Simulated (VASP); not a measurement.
# K2Se: what moves the LDA gap besides the functional

How far does the LDA gap of K2Se depend on mesh and cell? The starting structure is a measured crystal structure from the Crystallography Open Database. Cell and atoms stay as given unless a step says otherwise.

Method: Kohn-Sham DFT with plane waves and PAW; LDA, in VASP 6.6.1.

### Step 1. Set-up

It takes space group Fm-3m (No. 225, cubic). The conventional cell has a = 7.676 Å, b = 7.676 Å, c = 7.676 Å, α = 90.00°, β = 90.00°, γ = 90.00°. Nearest to Se lie 8 K at 3.32 Å. Nearest to K lie 4 Se at 3.32 Å. Farther neighbours and most contacts between anions are not listed.

### Step 2. Reference bands

Contents of INCAR:

```
SYSTEM = K2Se
PREC = Accurate
ENCUT = 350
EDIFF = 1E-06
NELM = 100
ISMEAR = 0
SIGMA = 0.03
LREAL = .FALSE.
ALGO = Normal
GGA = CA
NBANDS = 25
LORBIT = 11
LWAVE = .FALSE.
LCHARG = .FALSE.
KPAR = 4
LASPH = .TRUE.
```

Contents of POSCAR:

```
K2Se
1.0
    0.0000000000      3.8380000000      3.8380000000
    3.8380000000      0.0000000000      3.8380000000
    3.8380000000      3.8380000000      0.0000000000
Se K
1 2
Direct
    0.0000000000      0.0000000000      0.0000000000
    0.7500000000      0.7500000000      0.7500000000
    0.2500000000      0.2500000000      0.2500000000
```

Contents of KPOINTS:

```
Automatic mesh
0
Gamma
6 6 6
0 0 0
```

Contents of KPOINTS_OPT:

```
Line mode
10
Line-mode
Reciprocal
  0.00000000   0.00000000   0.00000000 GAMMA
  0.50000000   0.00000000   0.50000000 X

  0.50000000   0.00000000   0.50000000 X
  0.50000000   0.25000000   0.75000000 W

  0.50000000   0.25000000   0.75000000 W
  0.37500000   0.37500000   0.75000000 K

  0.37500000   0.37500000   0.75000000 K
  0.00000000   0.00000000   0.00000000 GAMMA

  0.00000000   0.00000000   0.00000000 GAMMA
  0.50000000   0.50000000   0.50000000 L

  0.50000000   0.50000000   0.50000000 L
  0.62500000   0.25000000   0.62500000 U

  0.62500000   0.25000000   0.62500000 U
  0.50000000   0.25000000   0.75000000 W

  0.50000000   0.25000000   0.75000000 W
  0.50000000   0.50000000   0.50000000 L

  0.50000000   0.50000000   0.50000000 L
  0.37500000   0.37500000   0.75000000 K

  0.62500000   0.25000000   0.62500000 U
  0.50000000   0.00000000   0.50000000 X
```

PAW data sets: Se and K_sv (LDA family, release 64).

Run with:

```bash
$ mpirun -np 4 vasp_std
```

Log:

```text
[banner, memory and clock lines left out]
running    4 mpi-ranks, on    1 nodes
 distrk:  each k-point on    1 cores,    4 groups
 distr:  one band on    1 cores,    1 groups

 POSCAR found type information on POSCAR SeK
 POSCAR found :  2 types and       3 ions
 LDA part: xc-table for (Slater(with rela. corr.)+CA(PZ))
 , standard interpolation
 POSCAR, INCAR and KPOINTS ok, starting setup
 FFT: planning ... GRIDC
 FFT: planning ... GRID_SOFT
 FFT: planning ... GRID
 WAVECAR not read
 entering main loop
       N       E                     dE             d eps       ncg     rms          rms(c)
DAV:   1     0.120978602348E+03    0.12098E+03   -0.84448E+03   800   0.610E+02
DAV:   2    -0.123950335292E+01   -0.12222E+03   -0.11774E+03   948   0.219E+02
DAV:   3    -0.106766679473E+02   -0.94372E+01   -0.93839E+01  1496   0.414E+01
DAV:   4    -0.109202564796E+02   -0.24359E+00   -0.24341E+00  1104   0.624E+00
DAV:   5    -0.109263212822E+02   -0.60648E-02   -0.60645E-02  1296   0.720E-01    0.505E+00
DAV:   6    -0.997219677922E+01    0.95412E+00   -0.15008E+00  1119   0.437E+00    0.430E+00
DAV:   7    -0.986993739541E+01    0.10226E+00   -0.60291E-01  1075   0.208E+00    0.266E+00
DAV:   8    -0.987115154894E+01   -0.12142E-02   -0.15042E-01   931   0.129E+00    0.629E-01
DAV:   9    -0.985994891142E+01    0.11203E-01   -0.56913E-02   973   0.623E-01    0.221E-01
DAV:  10    -0.986172193297E+01   -0.17730E-02   -0.85824E-03   937   0.302E-01    0.114E-01
DAV:  11    -0.986096080437E+01    0.76113E-03   -0.32347E-03   998   0.156E-01    0.492E-02
DAV:  12    -0.986099288102E+01   -0.32077E-04   -0.30924E-04  1090   0.511E-02    0.355E-02
DAV:  13    -0.986100103673E+01   -0.81557E-05   -0.47742E-05   981   0.179E-02    0.671E-03
DAV:  14    -0.986100019199E+01    0.84474E-06   -0.81238E-06   956   0.817E-03
   1 F= -.98610002E+01 E0= -.98610002E+01  d E =-.690641E-22
 Start KPOINTS_OPT (optional k-point list driver)
k-point batch [1-16\100]
       N       E                     dE             ncg
DAV:   1    -0.292250063472E+04   -0.87930E+04      800
DAV:   2    -0.480650882199E+04   -0.18840E+04      957
DAV:   3    -0.495512723606E+04   -0.14862E+03     1456
DAV:   4    -0.495918295145E+04   -0.40557E+01     1120
DAV:   5    -0.495930062932E+04   -0.11768E+00     1278
DAV:   6    -0.495930267058E+04   -0.20413E-02     1112
DAV:   7    -0.495930268568E+04   -0.15106E-04     1311
DAV:   8    -0.495930268583E+04   -0.14761E-06      936
[...]
k-point batch [97-100\100]
       N       E                     dE             ncg
DAV:   1     0.547099133634E+04   -0.29467E+04      200
DAV:   2     0.497773285770E+04   -0.49326E+03      236
DAV:   3     0.493805093910E+04   -0.39682E+02      384
DAV:   4     0.493710166011E+04   -0.94928E+00      264
DAV:   5     0.493707986470E+04   -0.21795E-01      344
DAV:   6     0.493707973139E+04   -0.13331E-03      272
DAV:   7     0.493707972593E+04   -0.54626E-05      352
DAV:   8     0.493707972590E+04   -0.27781E-07      248
```

The job ended after 48 s (4 MPI ranks of AMD EPYC 7R43, shared host; peak memory 0.65 GiB; 3.1 min of CPU time).

Lines that name or quote the potential files are left out of all logs, and their timing lines are given in words.

OUTCAR, selected parts (step 2):

```text
ion  position               nearest neighbor table
   1  0.000  0.000  0.000-
   2  0.750  0.750  0.750-
   3  0.250  0.250  0.250-

  LATTYP: Found a face centered cubic cell.
 ALAT       =     7.6760000000

 Subroutine GETGRP returns: Found 48 space group operations
 (whereof 48 operations were pure point group operations)

The static configuration has the point symmetry O_h .

 Found     16 irreducible k-points:

   k-points           NKPTS =     16   k-points in BZ     NKDIM =     16   number of bands    NBANDS=     25

   dimension x,y,z NGX =    36 NGY =   36 NGZ =   36
   dimension x,y,z NGXF=    72 NGYF=   72 NGZF=   72

   ENCUT  =  350.0 eV  25.72 Ry    5.07 a.u.   8.28  8.28  8.28*2*pi/ulx,y,z

   NELECT =      24.0000    total number of electrons

 k-points in reciprocal lattice and weights: Automatic mesh
   0.00000000  0.00000000  0.00000000       0.005
   0.16666667  0.00000000  0.00000000       0.037
   0.33333333  0.00000000  0.00000000       0.037
   0.50000000  0.00000000  0.00000000       0.019
   0.16666667  0.16666667  0.00000000       0.028
   0.33333333  0.16666667  0.00000000       0.111
   0.50000000  0.16666667  0.00000000       0.111
  -0.33333333  0.16666667  0.00000000       0.111
  -0.16666667  0.16666667  0.00000000       0.056
[...]
-0.33333333  0.33333333  0.16666667       0.111
  -0.33333333  0.50000000  0.16666667       0.056

 average (electrostatic) potential at core
       1 -62.5817       2 -36.7426       3 -36.7426

 E-fermi :  -0.6706

 k-point     1 :       0.0000    0.0000    0.0000
  band No.  band energies     occupation
    ...
      8     -13.4370      2.00000
      9     -10.9291      2.00000
     10      -1.0097      2.00000
     11      -1.0097      2.00000
     12      -1.0097      2.00000
     13       1.0364      0.00000
     14       4.2795      0.00000
     15       4.2795      0.00000
     16       6.2932      0.00000
     17       6.2932      0.00000
    ...

 k-point     2 :       0.1667    0.0000    0.0000
  band No.  band energies     occupation
    ...
      8     -13.4511      2.00000
      9     -10.8826      2.00000
     10      -1.2414      2.00000
     11      -0.9830      2.00000
     12      -0.9830      2.00000
     13       1.6200      0.00000
     14       4.2947      0.00000
     15       4.2947      0.00000
     16       5.6690      0.00000
     17       6.2272      0.00000
    ...

 k-point     3 :       0.3333    0.0000    0.0000
  band No.  band energies     occupation
    ...
      8     -13.4886      2.00000
      9     -10.7950      2.00000
     10      -1.4949      2.00000
     11      -0.9297      2.00000
     12      -0.9297      2.00000
     13       2.6491      0.00000
     14       4.3985      0.00000
     15       4.3985      0.00000
     16       4.5475      0.00000
     17       6.0422      0.00000
    ...

  Total       -1.0540043     -1.0540043     -1.0540043     -0.0000000      0.0000000     -0.0000000
  in kB      -14.9350970    -14.9350970    -14.9350970     -0.0000000      0.0000000     -0.0000000
  external PRESSURE =     -14.9350970 kB  Pullay stress =       0.0000000 kB

  energy-cutoff  :      350.00
  volume of cell :      113.07
      direct lattice vectors                 reciprocal lattice vectors
     0.000000000  3.838000000  3.838000000    -0.130276186  0.130276186  0.130276186
     3.838000000  0.000000000  3.838000000     0.130276186 -0.130276186  0.130276186
     3.838000000  3.838000000  0.000000000     0.130276186  0.130276186 -0.130276186

 POSITION                                       TOTAL-FORCE (eV/Angst)
 -----------------------------------------------------------------------------------
      0.00000      0.00000      0.00000         0.000000      0.000000      0.000000
      5.75700      5.75700      5.75700        -0.000000     -0.000000     -0.000000
      1.91900      1.91900      1.91900        -0.000000     -0.000000      0.000000
 -----------------------------------------------------------------------------------
    total drift:                                0.000000      0.000000      0.000000

  FREE ENERGIE OF THE ION-ELECTRON SYSTEM (eV)
  ---------------------------------------------------
  free  energy   TOTEN  =        -9.8610001920 eV

  energy  without entropy=       -9.8610001920  energy(sigma->0) =       -9.86100019

 total charge
# of ion       s       p       d       tot
------------------------------------------
    1        1.439   2.394   0.001   3.834
    2        1.965   5.554   0.033   7.552
    3        1.965   5.554   0.033   7.552
--------------------------------------------------
tot          5.368  13.503   0.066  18.937

[... 3 further parts left out ...]
```

Spin-orbit coupling is off here; it would split degenerate levels.

The reference gap is 1.905 eV.

### Step 3. Bands with cell and atoms relaxed by LDA

Against step 2 the input has another starting structure. The cell comes from a relaxation at this level, not shown (103.96 Å³).

INCAR is that of step 2.

Contents of POSCAR:

```
K2Se
1.0
    0.0000000000      3.7320671951      3.7320671951
    3.7320671951      0.0000000000      3.7320671951
    3.7320671951      3.7320671951      0.0000000000
Se K
1 2
Direct
    0.0000000000      0.0000000000      0.0000000000
    0.7500000000      0.7500000000      0.7500000000
    0.2500000000      0.2500000000      0.2500000000
```

KPOINTS is that of step 2.

KPOINTS_OPT is that of step 2.

Run with:

```bash
$ mpirun -np 4 vasp_std
```

Log:

```text
[... set-up lines as in an earlier step ...]
 entering main loop
       N       E                     dE             d eps       ncg     rms          rms(c)
DAV:   1     0.126846963969E+03    0.12685E+03   -0.84276E+03   800   0.615E+02
DAV:   2    -0.119101035347E+01   -0.12804E+03   -0.12357E+03   957   0.224E+02
DAV:   3    -0.107546096649E+02   -0.95636E+01   -0.95124E+01  1528   0.422E+01
DAV:   4    -0.109473578582E+02   -0.19275E+00   -0.19264E+00  1056   0.577E+00
[...]
DAV:  12    -0.990366725692E+01   -0.82707E-05   -0.67588E-05  1149   0.247E-02    0.280E-02
DAV:  13    -0.990367116962E+01   -0.39127E-05   -0.23811E-05   871   0.123E-02    0.679E-03
DAV:  14    -0.990367130988E+01   -0.14026E-06   -0.11165E-06   886   0.459E-03
   1 F= -.99036713E+01 E0= -.99036713E+01  d E =-.367583E-15
 Start KPOINTS_OPT (optional k-point list driver)
k-point batch [1-16\100]
       N       E                     dE             ncg
DAV:   1    -0.269612112144E+04   -0.89771E+04      816
DAV:   2    -0.466899414811E+04   -0.19729E+04      942
DAV:   3    -0.481720423002E+04   -0.14821E+03     1576
DAV:   4    -0.482015847903E+04   -0.29542E+01     1045
DAV:   5    -0.482025683805E+04   -0.98359E-01     1376
DAV:   6    -0.482025770293E+04   -0.86488E-03      992
DAV:   7    -0.482025771671E+04   -0.13781E-04     1400
DAV:   8    -0.482025771682E+04   -0.11175E-06      784
[...]
k-point batch [97-100\100]
       N       E                     dE             ncg
DAV:   1     0.543566311743E+04   -0.29603E+04      200
DAV:   2     0.494582159493E+04   -0.48984E+03      235
DAV:   3     0.490551002467E+04   -0.40312E+02      360
DAV:   4     0.490412764008E+04   -0.13824E+01      288
DAV:   5     0.490409949224E+04   -0.28148E-01      319
DAV:   6     0.490409881855E+04   -0.67369E-03      296
DAV:   7     0.490409881619E+04   -0.23657E-05      328
DAV:   8     0.490409881615E+04   -0.36744E-07      256
```

The job ended after 29 s (4 MPI ranks; peak memory 0.58 GiB).

Parts of OUTCAR (step 3):

```text
  Total       -0.0358854     -0.0358854     -0.0358854      0.0000000      0.0000000      0.0000000
  in kB       -0.5530309     -0.5530309     -0.5530309      0.0000000      0.0000000      0.0000000
  external PRESSURE =      -0.5530309 kB  Pullay stress =       0.0000000 kB

 POSITION                                       TOTAL-FORCE (eV/Angst)
 -----------------------------------------------------------------------------------
      0.00000      0.00000      0.00000        -0.000000     -0.000000     -0.000000
      5.59810      5.59810      5.59810         0.000000      0.000000      0.000000
      1.86603      1.86603      1.86603        -0.000000     -0.000000     -0.000000
 -----------------------------------------------------------------------------------
    total drift:                               -0.000000     -0.000000      0.000000

  FREE ENERGIE OF THE ION-ELECTRON SYSTEM (eV)
  ---------------------------------------------------
  free  energy   TOTEN  =        -9.9036713099 eV

  energy  without entropy=       -9.9036713099  energy(sigma->0) =       -9.90367131

[... 1 part as in an earlier step ...]

[... 2 further parts left out ...]
[key lines of the parts left out:]
E-fermi :  -0.4223
```

With cell and atoms relaxed by LDA the gap is 2.074 eV, +0.169 eV from the reference.

### Step 4. Bands with an 8×8×8 mesh

Against step 2 the input has an 8×8×8 mesh.

INCAR is that of step 3.

Contents of POSCAR:

```
K2Se
1.0
    0.0000000000      3.8380000000      3.8380000000
    3.8380000000      0.0000000000      3.8380000000
    3.8380000000      3.8380000000      0.0000000000
Se K
1 2
Direct
    0.0000000000      0.0000000000      0.0000000000
    0.7500000000      0.7500000000      0.7500000000
    0.2500000000      0.2500000000      0.2500000000
```

Contents of KPOINTS:

```
Automatic mesh
0
Gamma
8 8 8
0 0 0
```

KPOINTS_OPT is that of step 3.

Run with:

```bash
$ mpirun -np 4 vasp_std
```

Log:

```text
[... set-up lines as in an earlier step ...]
 entering main loop
       N       E                     dE             d eps       ncg     rms          rms(c)
DAV:   1     0.120228548490E+03    0.12023E+03   -0.84709E+03  1466   0.612E+02
DAV:   2    -0.134406995999E+01   -0.12157E+03   -0.11764E+03  1746   0.216E+02
DAV:   3    -0.107416423953E+02   -0.93976E+01   -0.93488E+01  2763   0.411E+01
DAV:   4    -0.109210044320E+02   -0.17936E+00   -0.17926E+00  1908   0.557E+00
[...]
DAV:  13    -0.986103584108E+01   -0.84046E-05   -0.58110E-05  1807   0.191E-02    0.735E-03
DAV:  14    -0.986103455998E+01    0.12811E-05   -0.95117E-06  1759   0.871E-03    0.349E-03
DAV:  15    -0.986103462636E+01   -0.66379E-07   -0.60477E-07  1299   0.247E-03
   1 F= -.98610346E+01 E0= -.98610346E+01  d E =-.579829E-21
 Start KPOINTS_OPT (optional k-point list driver)
k-point batch [1-29\100]
       N       E                     dE             ncg
DAV:   1    -0.511861134228E+04   -0.18347E+05     1450
DAV:   2    -0.870513505990E+04   -0.35865E+04     1703
DAV:   3    -0.898345875042E+04   -0.27832E+03     2697
DAV:   4    -0.899149519335E+04   -0.80364E+01     1988
DAV:   5    -0.899170887460E+04   -0.21368E+00     2388
DAV:   6    -0.899171245984E+04   -0.35852E-02     1972
DAV:   7    -0.899171249190E+04   -0.32060E-04     2420
DAV:   8    -0.899171249257E+04   -0.66583E-06     1644
[...]
k-point batch [88-100\100]
       N       E                     dE             ncg
DAV:   1     0.517337510950E+04   -0.92752E+04      658
DAV:   2     0.358387485437E+04   -0.15895E+04      768
DAV:   3     0.345979994454E+04   -0.12407E+03     1212
DAV:   4     0.345647663302E+04   -0.33233E+01      924
DAV:   5     0.345638952806E+04   -0.87105E-01     1020
DAV:   6     0.345638668431E+04   -0.28437E-02      972
DAV:   7     0.345638667511E+04   -0.91978E-05     1043
DAV:   8     0.345638667500E+04   -0.10789E-06      804
```

Elapsed: 53 s, on 4 MPI ranks; peak memory 0.72 GiB; 3.5 min of CPU time.

Parts of OUTCAR (step 4):

```text
  Total       -1.0541983     -1.0541983     -1.0541983     -0.0000000     -0.0000000      0.0000000
  in kB      -14.9378457    -14.9378457    -14.9378457     -0.0000000     -0.0000000      0.0000000
  external PRESSURE =     -14.9378457 kB  Pullay stress =       0.0000000 kB

 POSITION                                       TOTAL-FORCE (eV/Angst)
 -----------------------------------------------------------------------------------
      0.00000      0.00000      0.00000         0.000000     -0.000000     -0.000000
      5.75700      5.75700      5.75700        -0.000000      0.000000     -0.000000
      1.91900      1.91900      1.91900         0.000000      0.000000      0.000000
 -----------------------------------------------------------------------------------
    total drift:                                0.000000      0.000000      0.000000

  FREE ENERGIE OF THE ION-ELECTRON SYSTEM (eV)
  ---------------------------------------------------
  free  energy   TOTEN  =        -9.8610346264 eV

  energy  without entropy=       -9.8610346264  energy(sigma->0) =       -9.86103463

[... 1 part as in an earlier step ...]

[... 2 further parts left out ...]
[key lines of the parts left out:]
E-fermi :  -0.6767
```

With an 8×8×8 mesh the gap is 1.905 eV, +0.000 eV from the reference.

### Step 5. Comparison

```tsv
run	gap (eV)	change (eV)	core minutes
reference	1.905	-	3.2
cell and atoms relaxed by LDA	2.074	0.169	1.93
an 8×8×8 mesh	1.905	0.0	3.53
```

Core minutes are wall time times ranks of the run shown, on a shared host.

### Step 6. Results

```json
{
 "reference gap": "1.905 eV",
 "gap with cell and atoms relaxed by LDA": "2.074 eV",
 "gap with an 8×8×8 mesh": "1.905 eV"
}
```

**Reading.** Among the runs that read a gap along the path, the one with cell and atoms relaxed by LDA moves it most, by +0.169 eV. On finer settings it changes by +0.000 eV with an 8×8×8 mesh. The functional's own error isn't tested here. Further runs on this material are not shown.

[Lines on the potential files, build, host, timing and source positions are cut from VASP's logs without a mark.]

[Logs are printed without paths, hosts, clocks, repeated set-up lines and the standing remarks that a program may print on its own settings, such as how far it seeks lower states.]

[Hosts, paths, dates, database ids (printed as entryN), source tags and the programs' standing remarks are cut or masked in the printed files.]
